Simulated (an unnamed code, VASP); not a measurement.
# Zn4Ag3: VASP beside the unnamed code

Aim: how closely do two programs agree when they are given the same cell, functional and k mesh? The cell is taken from a series of runs on this material, whose earlier steps may have relaxed, scaled, displaced or heated it; both programs get it as it stands.

Calculated with the unnamed code; plane waves, with VASP 6.6.1 beside it; LDA.

## (1) The starting structure

The cell holds 28 atoms: 16 Zn and 12 Ag. Cell: a = 6.312 Å, b = 6.312 Å, c = 25.468 Å, α = 90.0°, β = 90.0°, γ = 90.0°. It derives from ZnAg. As first built, before any earlier steps moved the atoms or strained the cell (in the runner's words): stoichiometric False; symmetric True. Vacuum lies along c.

## (2) the unnamed code: single point, LDA

The unnamed code runs on its default PAW (the set named soft_2) files.

A single point takes one fixed geometry, so differences don't come from the geometry; what else differs is listed under the comparison.

Input file input.yaml:

```yaml
crystal:
  lattice:
    - [6.312, 0.0, 0.0]
    - [0.0, 6.312, 0.0]
    - [0.0, 0.0, 25.468]
  atoms:
    - { symbol: Zn, position: [0.25, 0.25, 0.6719598992] }
    - { symbol: Zn, position: [0.25, 0.75, 0.6719598992] }
    - { symbol: Zn, position: [0.75, 0.25, 0.6719598992] }
    - { symbol: Zn, position: [0.75, 0.75, 0.6719598992] }
    - { symbol: Ag, position: [0.5, 0.5, 0.6211665195] }
    - { symbol: Ag, position: [0.5, 1.0, 0.6211665195] }
    - { symbol: Ag, position: [1.0, 0.5, 0.6211665195] }
    - { symbol: Ag, position: [1.0, 1.0, 0.6211665195] }
    - { symbol: Zn, position: [0.25, 0.25, 0.561960107] }
    - { symbol: Zn, position: [0.25, 0.75, 0.561960107] }
    - { symbol: Zn, position: [0.75, 0.25, 0.561960107] }
    - { symbol: Zn, position: [0.75, 0.75, 0.561960107] }
    - { symbol: Ag, position: [0.5, 0.5, 0.5] }
    - { symbol: Ag, position: [0.5, 1.0, 0.5] }
    - { symbol: Ag, position: [1.0, 0.5, 0.5] }
    - { symbol: Ag, position: [1.0, 1.0, 0.5] }
    - { symbol: Zn, position: [0.25, 0.25, 0.438039893] }
    - { symbol: Zn, position: [0.25, 0.75, 0.438039893] }
    - { symbol: Zn, position: [0.75, 0.25, 0.438039893] }
    - { symbol: Zn, position: [0.75, 0.75, 0.438039893] }
    - { symbol: Ag, position: [0.5, 0.5, 0.3788334805] }
    - { symbol: Ag, position: [0.5, 1.0, 0.3788334805] }
    - { symbol: Ag, position: [1.0, 0.5, 0.3788334805] }
    - { symbol: Ag, position: [1.0, 1.0, 0.3788334805] }
    - { symbol: Zn, position: [0.25, 0.25, 0.3280401008] }
    - { symbol: Zn, position: [0.25, 0.75, 0.3280401008] }
    - { symbol: Zn, position: [0.75, 0.25, 0.3280401008] }
    - { symbol: Zn, position: [0.75, 0.75, 0.3280401008] }
kpoints:
  mp_grid: { grid: [6, 6, 1] }
scf:
  occupations: { method: fermi_dirac, width: 0.05 }
  n_extra_bands: 8
hamiltonian:
  xc: lda
  pseudopotentials: { kind: paw }
output:
  forces: true
  write_potential: true
  volumetric_format: []
  core_levels:
    shells: { Zn: "2p", Ag: "3d" }
    counted_from: fermi_level
    add_spin: false
```

Launch:

```sh
$ dft run input.yaml --threads 2 --pin off --max-ram 6144MiB --backend cpu --events-out ev --progress --plain --runs-dir out
```

Numbers of over 12 decimals in the logs are rounded to 6 here.

The log of the run:

```text
scf.n_extra_bands = 8 over 210 filled bands (N_el = 420.0): the run solves 218 bands
Engine: dft, aarch64-unknown-linux-gnu
Pseudopotentials: kind: paw
Pseudopotential: Zn, paw, valence charge 12, recommended cutoff 420 eV (normal), Zn.paw
Pseudopotential: Ag, paw, valence charge 19, recommended cutoff 420 eV (normal), Ag.paw
Functional definition: SPW92
  exchange = slater_x
  correlation = pw_c
Crystal: 28 atoms, lattice volume = 1014.679 Å³
Basis set: ecut = 420 eV, 19841 PW (Γ)
Bands: 218, of which v1, the nominal top of the filled ones, is band 210 counted from 1 (209 counted from 0)
Symmetry: 64 space group operations
Space group: P4/mmm (ITA 123), of the structure as read, at distance tolerance 1.0e-4 Å
k-points: 10 of 36
Non-local potential: Zn, projectors of the file, l = 0: 2, l = 1: 2, l = 2: 3, l = 3: 1
Non-local potential: Ag, projectors of the file, l = 0: 3, l = 1: 2, l = 2: 2, l = 3: 1
PAW form: soft (Blöchl's): semilocal exchange-correlation on the pseudo side does not see the compensation charge
PAW frozen core: Zn, regenerated for the run's functional, and the local potential with it (the file was generated under x = pbe(κ = 0.804, μ = 0.219515), c = pbe(β = 0.066725))
PAW frozen core: Ag, regenerated for the run's functional, and the local potential with it (the file was generated under x = pbe(κ = 0.804, μ = 0.219515), c = pbe(β = 0.066725))
PAW one-centre angular grid: Zn, 590 points (default); XC on 64 Gauss nodes
PAW one-centre angular grid: Ag, 590 points (default); XC on 64 Gauss nodes
Initial density: superposition of atomic densities (neutral atoms: chi_scale 0, normalization atom), corrected by the library's trained network
Initial wavefunctions: pseudopotential atomic-orbital guess
Functional: x = slater, c = lda
SCF iter   1: F=—  HF=-141432.305926 eV  |F-HF|=—  |Δ(HF+E_count)|=         —  Δρ=7.22e-3  dr2=4.62e-1  ethr=1.77e-3  ⟨swp⟩=7.1  Hψ=10228  notcnv=0
preconditioner: auto → LDOS  [metal: Δε(μ)=0.091 eV  Ē_g=7.153 eV  σ=0.050 eV  W_gap=0.42  n_scr=246 (ndim 8)  ℏωp=21.0 eV  f_vac=0.539  D(μ)=5.80/eV (n_scr^D=12)  β→1.0]
SCF iter   2: F=—  HF=-141432.514731 eV  |F-HF|=—  |Δ(HF+E_count)|=   2.09e-1  Δρ=1.06e-2  dr2=9.83e-1  ethr=1.10e-4  ⟨swp⟩=2.7  Hψ=4985  notcnv=0  defer=6
SCF iter   3: F=—  HF=-141432.215362 eV  |F-HF|=—  |Δ(HF+E_count)|=   2.99e-1  Δρ=1.64e-3  dr2=1.52e-2  ethr=1.10e-4  ⟨swp⟩=2.2  Hψ=4351  notcnv=0  defer=6
SCF iter   4: F=—  HF=-141432.209878 eV  |F-HF|=—  |Δ(HF+E_count)|=   5.48e-3  Δρ=9.75e-4  dr2=6.68e-3  ethr=3.63e-6  ⟨swp⟩=3.0  Hψ=5331  notcnv=0  defer=6
SCF iter   5: F=—  HF=-141432.207096 eV  |F-HF|=—  |Δ(HF+E_count)|=   2.78e-3  Δρ=2.23e-4  dr2=3.71e-4  ethr=1.59e-6  ⟨swp⟩=2.0  Hψ=3801  notcnv=0  defer=6
SCF iter   6: F=—  HF=-141432.206936 eV  |F-HF|=—  |Δ(HF+E_count)|=   1.60e-4  Δρ=4.01e-5  dr2=1.15e-5  ethr=8.83e-8  ⟨swp⟩=2.0  Hψ=3791  notcnv=0  defer=6
SCF iter   7: F=—  HF=-141432.206681 eV  |F-HF|=—  |Δ(HF+E_count)|=   2.55e-4  Δρ=7.29e-6  dr2=3.51e-7  ethr=2.74e-9  ⟨swp⟩=3.0  Hψ=5205  notcnv=0  defer=6
SCF iter   8: F=-141432.206681 eV  HF=-141432.206681 eV  |F-HF|=1.86e-8  |Δ(HF+E_count)|=   1.98e-7  Δρ=2.90e-6  dr2=5.21e-8  ethr=2.38e-11  ⟨swp⟩=12.5  Hψ=21192  notcnv=0
SCF 1 converged in 8 iterations: F = -141432.206681 eV  dr2 = 5.21e-8
  greatest PAW one-centre occupation: 1.003 electrons in one spin orbital (limit 2), on the Ag atom at site 23 (counted from 0), in its partial waves of l = 0
[...]
k-point 1: bands = [... 206 lower, 2.3669, 2.9073, 2.9548, 3.0205, 3.1042, 4.1893, 4.2729, 4.4671, ... 4 higher]
  k-point 2: bands = [... 206 lower, 2.8032, 2.9317, 3.3633, 3.5137, 3.5748, 3.6292, 4.1850, 4.4400, ... 4 higher]
  k-point 9: bands = [... 206 lower, 3.9438, 3.9438, 5.3860, 5.3860, 5.3860, 5.3860, 5.8850, 5.8850, ... 4 higher]
--- Core levels from the Fermi level (as output.core_levels.counted_from types it; a hole's nearest image at 6.3 Å) ---
  the holes have no spin, as output.core_levels.add_spin types it
  atom         alike  shell      binding/eV   shift/eV difference/eV images/eV   SCF
  Zn 0             8     2p        1024.987     +0.000      1024.987         –    11
  Ag 4             8     3d         368.990     +0.000       368.990         –    11
  Zn 8             8     2p        1025.114     +0.127      1025.114         –    11
  Ag 12            4     3d         368.728     -0.262       368.728         –    11
  the dataset of Zn with a 2p hole: scattering error 0.008 eV; free atom: scalar-relativistic, large and small components
  the two lines of Zn's 2p: 2p1/2 +15.578 eV and 2p3/2 -7.789 eV off its levels, 1 : 2 in strength
  the dataset of Ag with a 3d hole: scattering error 0.007 eV; free atom: scalar-relativistic, large and small components
  the two lines of Ag's 3d: 3d3/2 +3.608 eV and 3d5/2 -2.405 eV off its levels, 2 : 3 in strength
```

Run time: 16 min. Hardware: 2 threads of Arm Neoverse V1, shared host; peak memory 3.5 GiB.

(Part 1 of 2 ends here.)

[Lines on the potential files, build, host, timing and source positions are cut from VASP's logs without a mark.]

[Logs are printed without paths, hosts, clocks, repeated set-up lines and the standing remarks that a program may print on its own settings, such as how far it seeks lower states.]

[Hosts, paths, dates, database ids (printed as entryN), source tags and the programs' standing remarks are cut or masked in the printed files.]

[VASP runs that did not converge can be left out without a line of their own.]
